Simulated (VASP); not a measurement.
**LaAsRuO: cell size against the level of theory**

How much does the cell of LaAsRuO depend on the functional? The levels: LDA, PBEsol, PBE, r2SCAN, PBE + D3(BJ), r2SCAN + rVV10, r2SCAN + D4 and AM05. The start is a computed cell from the Materials Project.

Program: VASP 6.6.1. Level of theory: LDA, no spin polarisation; plane waves and PAW (La, As, Ru_pv, O), in the first sound run; inputs show where later runs differ. Results are calculated unless marked as measured.

## Step 1: Set-up

Before any relaxation, the start is as follows. Symmetry: P4/nmm, No. 129, tetragonal system. Conventional cell: a = 4.188 Å, b = 4.188 Å, c = 9.116 Å, α = 90.00°, β = 90.00°, γ = 90.00°. Nearest to La lie 4 Ru at 2.84 Å and 1 As at 3.14 Å and 4 O at 3.37 Å. As has 4 O at 2.15 Å nearest. Nearest to Ru lie 4 La at 2.84 Å and 4 Ru at 2.96 Å. O has 4 As at 2.15 Å and 4 La at 3.37 Å nearest. Farther neighbours and most contacts between anions are not listed.

## Step 2: Relaxation with LDA

The start need not lie at this functional's minimum. ISIF = 3 frees volume, shape and positions, and EDIFFG sets the threshold on forces and stress at which the search stops. LDA, the lowest rung, knows the local density alone.

Input file INCAR:

```
SYSTEM = LaAsRuO
PREC = Accurate
ENCUT = 560
EDIFF = 1E-06
NELM = 100
ISMEAR = -1
SIGMA = 0.05
LREAL = .FALSE.
ALGO = Normal
GGA = CA
NBANDS = 44
LASPH = .TRUE.
LORBIT = 11
LWAVE = .FALSE.
LCHARG = .FALSE.
KPAR = 8
IBRION = 2
NSW = 60
ISIF = 3
EDIFFG = -0.01
```

Input file POSCAR:

```
LaAsRuO
1.0
    4.1875720000      0.0000000000      0.0000000000
    0.0000000000      4.1875720000      0.0000000000
    0.0000000000      0.0000000000      9.1158540000
La As Ru O
2 2 2 2
Direct
    0.0000000000      0.5000000000      0.7898370000
    0.5000000000      0.0000000000      0.2101630000
    0.0000000000      0.5000000000      0.4451850000
    0.5000000000      0.0000000000      0.5548150000
    0.0000000000      0.0000000000      0.0000000000
    0.5000000000      0.5000000000      0.0000000000
    0.0000000000      0.0000000000      0.5000000000
    0.5000000000      0.5000000000      0.5000000000
```

Input file KPOINTS:

```
Automatic mesh
0
Gamma
6 6 3
0 0 0
```

Potentials, in the order of the species: La, As, Ru_pv and O (PBE family, release 64).

Started as:

```sh
$ mpirun -np 8 vasp_std
```

The log of the run:

```text
[banner, memory and clock lines left out]
running    8 mpi-ranks, on    1 nodes
 distrk:  each k-point on    1 cores,    8 groups
 distr:  one band on    1 cores,    1 groups

 POSCAR found type information on POSCAR LaAsRuO
 POSCAR found :  4 types and       8 ions
|                                                                             |
|           W    W    AA    RRRRR   N    N  II  N    N   GGGG   !!!           |
|           W    W   A  A   R    R  NN   N  II  NN   N  G    G  !!!           |
|           W    W  A    A  R    R  N N  N  II  N N  N  G       !!!           |
|           W WW W  AAAAAA  RRRRR   N  N N  II  N  N N  G  GGG   !            |
|           WW  WW  A    A  R   R   N   NN  II  N   NN  G    G                |
|           W    W  A    A  R    R  N    N  II  N    N   GGGG   !!!           |
|                                                                             |
|     For optimal performance we recommend to set                             |
|       NCORE = 2 up to number-of-cores-per-socket                            |
|     NCORE specifies how many cores store one orbital (NPAR=cpu/NCORE).      |
|     This setting can greatly improve the performance of VASP for DFT.       |
|     The default, NCORE=1 might be grossly inefficient on modern             |
|     multi-core architectures or massively parallel machines. Do your        |
|     Unfortunately you need to use the default for GW and RPA                |
|     calculations (for HF NCORE is supported but not extensively tested      |
|     yet).                                                                   |
|                                                                             |

|                                                                             |
|               ----> ADVICE to this user running VASP <----                  |
|                                                                             |
|     You enforced a specific xc type in the INCAR file but a different       |
|     [... a line on the potential file left out ...]
|     I HOPE YOU KNOW WHAT YOU ARE DOING!                                     |
|                                                                             |

 LDA part: xc-table for (Slater(with rela. corr.)+CA(PZ))
 , standard interpolation
 POSCAR, INCAR and KPOINTS ok, starting setup
 FFT: planning ... GRIDC
 FFT: planning ... GRID_SOFT
 FFT: planning ... GRID
 WAVECAR not read
 entering main loop
       N       E                     dE             d eps       ncg     rms          rms(c)
DAV:   1     0.957087377914E+03    0.95709E+03   -0.32848E+04  1920   0.244E+03
DAV:   2     0.145590975238E+03   -0.81150E+03   -0.78547E+03  2056   0.501E+02
DAV:   3    -0.187578994374E+02   -0.16435E+03   -0.15902E+03  2556   0.238E+02
DAV:   4    -0.553067835520E+02   -0.36549E+02   -0.34839E+02  3256   0.760E+01
DAV:   5    -0.605060636088E+02   -0.51993E+01   -0.51184E+01  3304   0.289E+01    0.139E+01
DAV:   6    -0.576330191860E+02    0.28730E+01   -0.72454E+01  2792   0.209E+01    0.109E+01
DAV:   7    -0.570746574615E+02    0.55836E+00   -0.24135E+01  3024   0.238E+01    0.777E+00
DAV:   8    -0.561521333567E+02    0.92252E+00   -0.90695E+00  3296   0.117E+01    0.297E+00
DAV:   9    -0.561008527982E+02    0.51281E-01   -0.81222E-01  2944   0.387E+00    0.103E+00
DAV:  10    -0.560822437952E+02    0.18609E-01   -0.15428E-01  3200   0.221E+00    0.335E-01
DAV:  11    -0.560829876052E+02   -0.74381E-03   -0.14433E-02  3064   0.646E-01    0.175E-01
DAV:  12    -0.560826982557E+02    0.28935E-03   -0.19693E-03  3112   0.267E-01    0.505E-02
DAV:  13    -0.560826596699E+02    0.38586E-04   -0.54741E-04  3224   0.104E-01    0.207E-02
DAV:  14    -0.560826607752E+02   -0.11053E-05   -0.49075E-05  3160   0.407E-02    0.707E-03
DAV:  15    -0.560826608946E+02   -0.11938E-06   -0.46931E-06  1976   0.130E-02
   1 F= -.56082661E+02 E0= -.56058319E+02  d E =-.560827E+02
 curvature:   0.00 expect dE= 0.000E+00 dE for cont linesearch  0.000E+00
 trial: gam= 0.00000 g(F)=  0.241E-01 g(S)=  0.778E+00 ort = 0.000E+00 (trialstep = 0.100E+01)
 search vector abs. value=  0.802E+00
 bond charge predicted
       N       E                     dE             d eps       ncg     rms          rms(c)
DAV:   1    -0.711486414683E+02   -0.15066E+02   -0.28988E+02  2432   0.109E+02    0.415E+01
DAV:   2    -0.734378221960E+02   -0.22892E+01   -0.24560E+02  2888   0.763E+01    0.240E+01
DAV:   3    -0.563046719879E+02    0.17133E+02   -0.10611E+02  3152   0.562E+01    0.770E+00
DAV:   4    -0.562430462136E+02    0.61626E-01   -0.66005E+00  2992   0.170E+01    0.566E+00
DAV:   5    -0.562098413809E+02    0.33205E-01   -0.11168E+00  3136   0.582E+00    0.418E+00
DAV:   6    -0.561985319040E+02    0.11309E-01   -0.18864E-01  3256   0.251E+00    0.187E+00
DAV:   7    -0.562004569904E+02   -0.19251E-02   -0.47274E-02  3216   0.107E+00    0.726E-01
DAV:   8    -0.562011219599E+02   -0.66497E-03   -0.35319E-02  3144   0.840E-01    0.301E-01
DAV:   9    -0.562005193964E+02    0.60256E-03   -0.80036E-03  3012   0.519E-01    0.739E-02
DAV:  10    -0.562004699563E+02    0.49440E-04   -0.84784E-04  3008   0.189E-01    0.505E-02
DAV:  11    -0.562004673806E+02    0.25758E-05   -0.15542E-04  3120   0.720E-02    0.189E-02
DAV:  12    -0.562004649371E+02    0.24435E-05   -0.18105E-05  2844   0.223E-02    0.852E-03
DAV:  13    -0.562004635456E+02    0.13915E-05   -0.49784E-06  1960   0.126E-02    0.296E-03
DAV:  14    -0.562004635585E+02   -0.12902E-07   -0.60532E-07  1108   0.973E-03
   2 F= -.56200464E+02 E0= -.56181184E+02  d E =-.117803E+00
[... from here on, the cycles between the ionic steps are left out ...]
   3 F= -.56330985E+02 E0= -.56310812E+02  d E =-.248324E+00
   4 F= -.56360435E+02 E0= -.56339486E+02  d E =-.294504E-01
   5 F= -.56381623E+02 E0= -.56356236E+02  d E =-.506380E-01
   6 F= -.56381908E+02 E0= -.56356958E+02  d E =-.509228E-01
   7 F= -.56389560E+02 E0= -.56365516E+02  d E =-.765245E-02
   8 F= -.56398506E+02 E0= -.56376963E+02  d E =-.165977E-01
   9 F= -.56395685E+02 E0= -.56375209E+02  d E =0.282085E-02
  10 F= -.56399831E+02 E0= -.56378665E+02  d E =-.132492E-02
  11 F= -.56399831E+02 E0= -.56378673E+02  d E =-.132528E-02
  12 F= -.56398797E+02 E0= -.56377980E+02  d E =-.291170E-03
  13 F= -.56399828E+02 E0= -.56378687E+02  d E =-.132281E-02
  14 F= -.56399830E+02 E0= -.56378681E+02  d E =-.132484E-02
  15 F= -.56399991E+02 E0= -.56378671E+02  d E =-.160703E-03
 trial-energy change:   -0.000161  1 .order   -0.000161   -0.000202   -0.000120
 step:   3.0840(harm=  3.0840)  dis= 0.00544  next Energy=   -56.400080 (dE=-0.249E-03)
 bond charge predicted
       N       E                     dE             d eps       ncg     rms          rms(c)
DAV:   1    -0.564005578435E+02   -0.56657E-03   -0.44146E-02  2064   0.171E+00    0.160E-01
DAV:   2    -0.564007509108E+02   -0.19307E-03   -0.83600E-03  3088   0.483E-01    0.182E-01
DAV:   3    -0.564001653309E+02    0.58558E-03   -0.40659E-03  3088   0.283E-01    0.700E-02
DAV:   4    -0.564000533250E+02    0.11201E-03   -0.41798E-04  2972   0.117E-01    0.149E-02
DAV:   5    -0.564000542746E+02   -0.94956E-06   -0.25746E-05  2968   0.325E-02    0.111E-02
DAV:   6    -0.564000540663E+02    0.20832E-06   -0.21336E-06  1520   0.113E-02
  16 F= -.56400054E+02 E0= -.56378477E+02  d E =-.223611E-03
 curvature:  -1.89 expect dE=-0.331E-04 dE for cont linesearch -0.189E-05
 trial: gam= 0.00000 g(F)=  0.541E-05 g(S)=  0.121E-04 ort =-0.141E-04 (trialstep = 0.162E+01)
 search vector abs. value=  0.175E-04
 reached required accuracy - stopping structural energy minimisation
```

Elapsed: 6.9 min, on 8 MPI ranks of Intel Xeon Platinum 8259CL at 2.50GHz (Skylake/Cascade Lake), shared host; peak memory 3.1 GiB.

Lines that name or quote the potential files are left out of all logs, and their timing lines are given in words.

Parts of OUTCAR (step 2):

```text
ion  position               nearest neighbor table
   1  0.000  0.500  0.790-   5 2.84   6 2.84   5 2.84   6 2.84   3 3.14
   2  0.500  0.000  0.210-   5 2.84   6 2.84   6 2.84   5 2.84   4 3.14
   3  0.000  0.500  0.445-   7 2.15   8 2.15   7 2.15   8 2.15   1 3.14
   4  0.500  0.000  0.555-   7 2.15   8 2.15   8 2.15   7 2.15   2 3.14
   5  0.000  0.000  0.000-   1 2.84   2 2.84   1 2.84   2 2.84   6 2.96   6 2.96   6 2.96   6 2.96

  LATTYP: Found a simple tetragonal cell.
 ALAT       =     4.1875720000
 C/A-ratio  =     2.1768829288

 Subroutine GETGRP returns: Found 16 space group operations
 (whereof  8 operations were pure point group operations)

The static configuration has the point symmetry D_2d.
 The point group associated with its full space group is D_4h.

 Found     20 irreducible k-points:

   k-points           NKPTS =     20   k-points in BZ     NKDIM =     20   number of bands    NBANDS=     44

   dimension x,y,z NGX =    32 NGY =   32 NGZ =   70
   dimension x,y,z NGXF=    64 NGYF=   64 NGZF=  140

   ENCUT  =  560.0 eV  41.16 Ry    6.42 a.u.   8.08  8.08 17.59*2*pi/ulx,y,z

   NELECT =      72.0000    total number of electrons

 k-points in reciprocal lattice and weights: Automatic mesh
   0.00000000  0.00000000  0.00000000       0.009
   0.16666667  0.00000000  0.00000000       0.037
   0.33333333  0.00000000  0.00000000       0.037
   0.50000000  0.00000000  0.00000000       0.019
   0.16666667  0.16666667  0.00000000       0.037
   0.33333333  0.16666667  0.00000000       0.074
   0.50000000  0.16666667  0.00000000       0.037
   0.33333333  0.33333333  0.00000000       0.037
   0.50000000  0.33333333  0.00000000       0.037
[...]
0.50000000  0.33333333  0.33333333       0.074
   0.50000000  0.50000000  0.33333333       0.019

 average (electrostatic) potential at core
       1 -94.3813       2 -94.3813       3 -47.0697       4 -47.0697       5 -70.0332
       6 -70.0332       7 -68.5959       8 -68.5959

 E-fermi :   8.1442

 k-point     1 :       0.0000    0.0000    0.0000
  band No.  band energies     occupation
    ...
     31       6.1883      2.00000
     32       7.1305      2.00000
     33       7.7271      1.99952
     34       7.7271      1.99952
     35       7.7316      1.99948
     36       8.4991      0.00165
     37       9.6137      0.00000
     38       9.9256      0.00000
     39       9.9256      0.00000
     40      10.1976      0.00000
    ...

 k-point     2 :       0.1667    0.0000    0.0000
  band No.  band energies     occupation
    ...
     31       6.4131      2.00000
     32       7.0339      2.00000
     33       7.4622      2.00000
     34       7.5410      1.99999
     35       8.0848      1.53252
     36       8.4116      0.00946
     37       9.0305      0.00000
     38       9.4751      0.00000
     39       9.6088      0.00000
     40       9.8343      0.00000
    ...

 k-point     3 :       0.3333    0.0000    0.0000
  band No.  band energies     occupation
    ...
     33       7.1434      2.00000
     34       7.5929      1.99997
     35       7.5975      1.99996
     36       7.8450      1.99497
     37       7.8866      1.98848
     38       8.9369      0.00000
     39       9.2534      0.00000
     40       9.6309      0.00000
     41       9.7851      0.00000
     42      10.4755      0.00000
    ...

  Total        0.0080555      0.0080555      0.0433346      0.0000000     -0.0000000      0.0000000
  in kB        0.0890079      0.0890079      0.4788186      0.0000000     -0.0000000      0.0000000
  external PRESSURE =       0.2189448 kB  Pullay stress =       0.0000000 kB

  energy-cutoff  :      560.00
  volume of cell :      145.00
      direct lattice vectors                 reciprocal lattice vectors
     4.084814631  0.000000000  0.000000000     0.244809151  0.000000000  0.000000000
     0.000000000  4.084814631 -0.000000000     0.000000000  0.244809151 -0.000000000
     0.000000000  0.000000000  8.690204313     0.000000000  0.000000000  0.115072093

 POSITION                                       TOTAL-FORCE (eV/Angst)
 -----------------------------------------------------------------------------------
      0.00000      2.04241      6.86847        -0.000000     -0.000000     -0.006687
      2.04241      0.00000      1.82173        -0.000000      0.000000      0.006687
      0.00000      2.04241      3.74964        -0.000000      0.000000      0.003372
      2.04241      0.00000      4.94057         0.000000     -0.000000     -0.003372
      0.00000      0.00000      0.00000        -0.000000     -0.000000      0.000000
      2.04241      2.04241      0.00000        -0.000000      0.000000      0.000000
      0.00000      0.00000      4.34510        -0.000000     -0.000000      0.000000
      2.04241      2.04241      4.34510        -0.000000     -0.000000      0.000000
 -----------------------------------------------------------------------------------
    total drift:                                0.000000     -0.000000     -0.000000

  FREE ENERGIE OF THE ION-ELECTRON SYSTEM (eV)
  ---------------------------------------------------
  free  energy   TOTEN  =       -56.4000540663 eV

  energy  without entropy=      -56.3569001965  energy(sigma->0) =      -56.37847713

 reached required accuracy - stopping structural energy minimisation

 total charge
# of ion       s       p       d       f       tot
--------------------------------------------------
    1        2.071   5.518   1.020   0.303   8.913
    2        2.071   5.518   1.020   0.303   8.913
    3        1.366   1.204   0.090   0.000   2.660
    4        1.366   1.204   0.090   0.000   2.660
    5        0.373   6.086   6.330   0.000  12.789
    6        0.373   6.086   6.330   0.000  12.789
    7        1.608   3.302   0.000   0.000   4.910
    8        1.608   3.302   0.000   0.000   4.910
--------------------------------------------------
tot         10.835  32.220  14.881   0.606  58.542

[... 3 further parts left out ...]
```

This run has no spin polarisation, although Ru can carry a moment. The k-mesh is coarse for a metal. The PAW data sets were made with PBE, though LDA sets exist; this is a small mismatch. After so large a change of volume the plane waves of the start cell no longer fit, so the final stress carries a basis-set error. The run keeps the 16 symmetry operations of its start, so it cannot find a distortion of lower symmetry.

Step by step:

| step | energy less that of the first step (eV) | largest force (eV/Å) | pressure (GPa) | volume (Å³) |
| --- | --- | --- | --- | --- |
| 1 | 0.0000 | 0.4994 | -6.55 | 159.85 |
| 2 | -0.1178 | 0.8553 | 5.91 | 141.68 |
| 3 | -0.2483 | 0.4655 | -0.04 | 148.90 |
| 4 | -0.2778 | 0.3595 | -0.06 | 148.14 |
| 5 | -0.2990 | 0.2149 | 0.00 | 146.47 |
| 6 | -0.2992 | 0.1896 | 0.00 | 146.63 |
| 7 | -0.3069 | 0.1505 | -0.16 | 146.44 |
| 8 | -0.3158 | 0.0519 | -0.60 | 145.89 |
| 9 | -0.3130 | 0.0123 | 0.86 | 143.65 |
| 10 | -0.3172 | 0.0295 | -0.07 | 145.09 |
| 11 | -0.3172 | 0.0290 | -0.09 | 145.07 |
| 12 | -0.3161 | 0.0087 | 0.38 | 144.36 |
| 13 | -0.3172 | 0.0280 | -0.03 | 145.04 |
| 14 | -0.3172 | 0.0287 | -0.04 | 145.06 |
| 15 | -0.3173 | 0.0186 | -0.03 | 145.04 |
| 16 | -0.3174 | 0.0067 | 0.02 | 145.00 |

| conventional cell, symmetrised | before | after | change |
| --- | --- | --- | --- |
| a (Å) | 4.188 | 4.085 | -2.5 % |
| b (Å) | 4.188 | 4.085 | -2.5 % |
| c (Å) | 9.116 | 8.690 | -4.7 % |
| volume (Å³/atom) | 19.98 | 18.13 | -9.3 % |

The atoms that moved most (Å, as changes of fractional coordinates times the final cell):

```csv
atom,dx,dy,dz,length
As4,0.000,0.000,0.119,0.119
As3,0.000,0.000,-0.119,0.119
```

Final coordinates:

```xyz
8
Lattice="4.0848 0.0000 0.0000 0.0000 4.0848 0.0000 0.0000 0.0000 8.6902" Properties=species:S:1:pos:R:3 pbc="T T T"
La    0.0000    2.0424    6.8685
La    2.0424    0.0000    1.8217
As    0.0000    2.0424    3.7496
As    2.0424    0.0000    4.9406
Ru    0.0000    0.0000    0.0000
Ru    2.0424    2.0424    0.0000
O     0.0000    0.0000    4.3451
O     2.0424    2.0424    4.3451
```

This step gave:

| Quantity | Value |
| --- | --- |
| electrons | 72 |
| bands | 44 |
| irreducible k-points | 20 |
| symmetry operations | 16 |
| free energy (TOTEN) | -56.4001 eV |
| energy at zero smearing | -56.3785 eV |
| Fermi energy | 8.144 eV |
| pressure | 0.02189 GPa |
| metallic | yes |
| SCF cycles over all ionic steps | 144 |

It ends with a largest force of 0.007 eV/Å and a pressure of 0.02 GPa. The conventional cell has a = 4.085 and c = 8.690 Å.

(Continued in part 2 of 4.)

[Lines on the potential files, build, host, timing and source positions are cut from VASP's logs without a mark.]

[Logs are printed without paths, hosts, clocks, repeated set-up lines and the standing remarks that a program may print on its own settings, such as how far it seeks lower states.]

[Hosts, paths, dates, database ids (printed as entryN), source tags and the programs' standing remarks are cut or masked in the printed files.]

[A measured line is paired with the nearest computed mode of its activity, which favours agreement.]

[In band tables of VASP the shares of atoms and orbitals are scaled to a sum of 1 inside the atoms' spheres.]
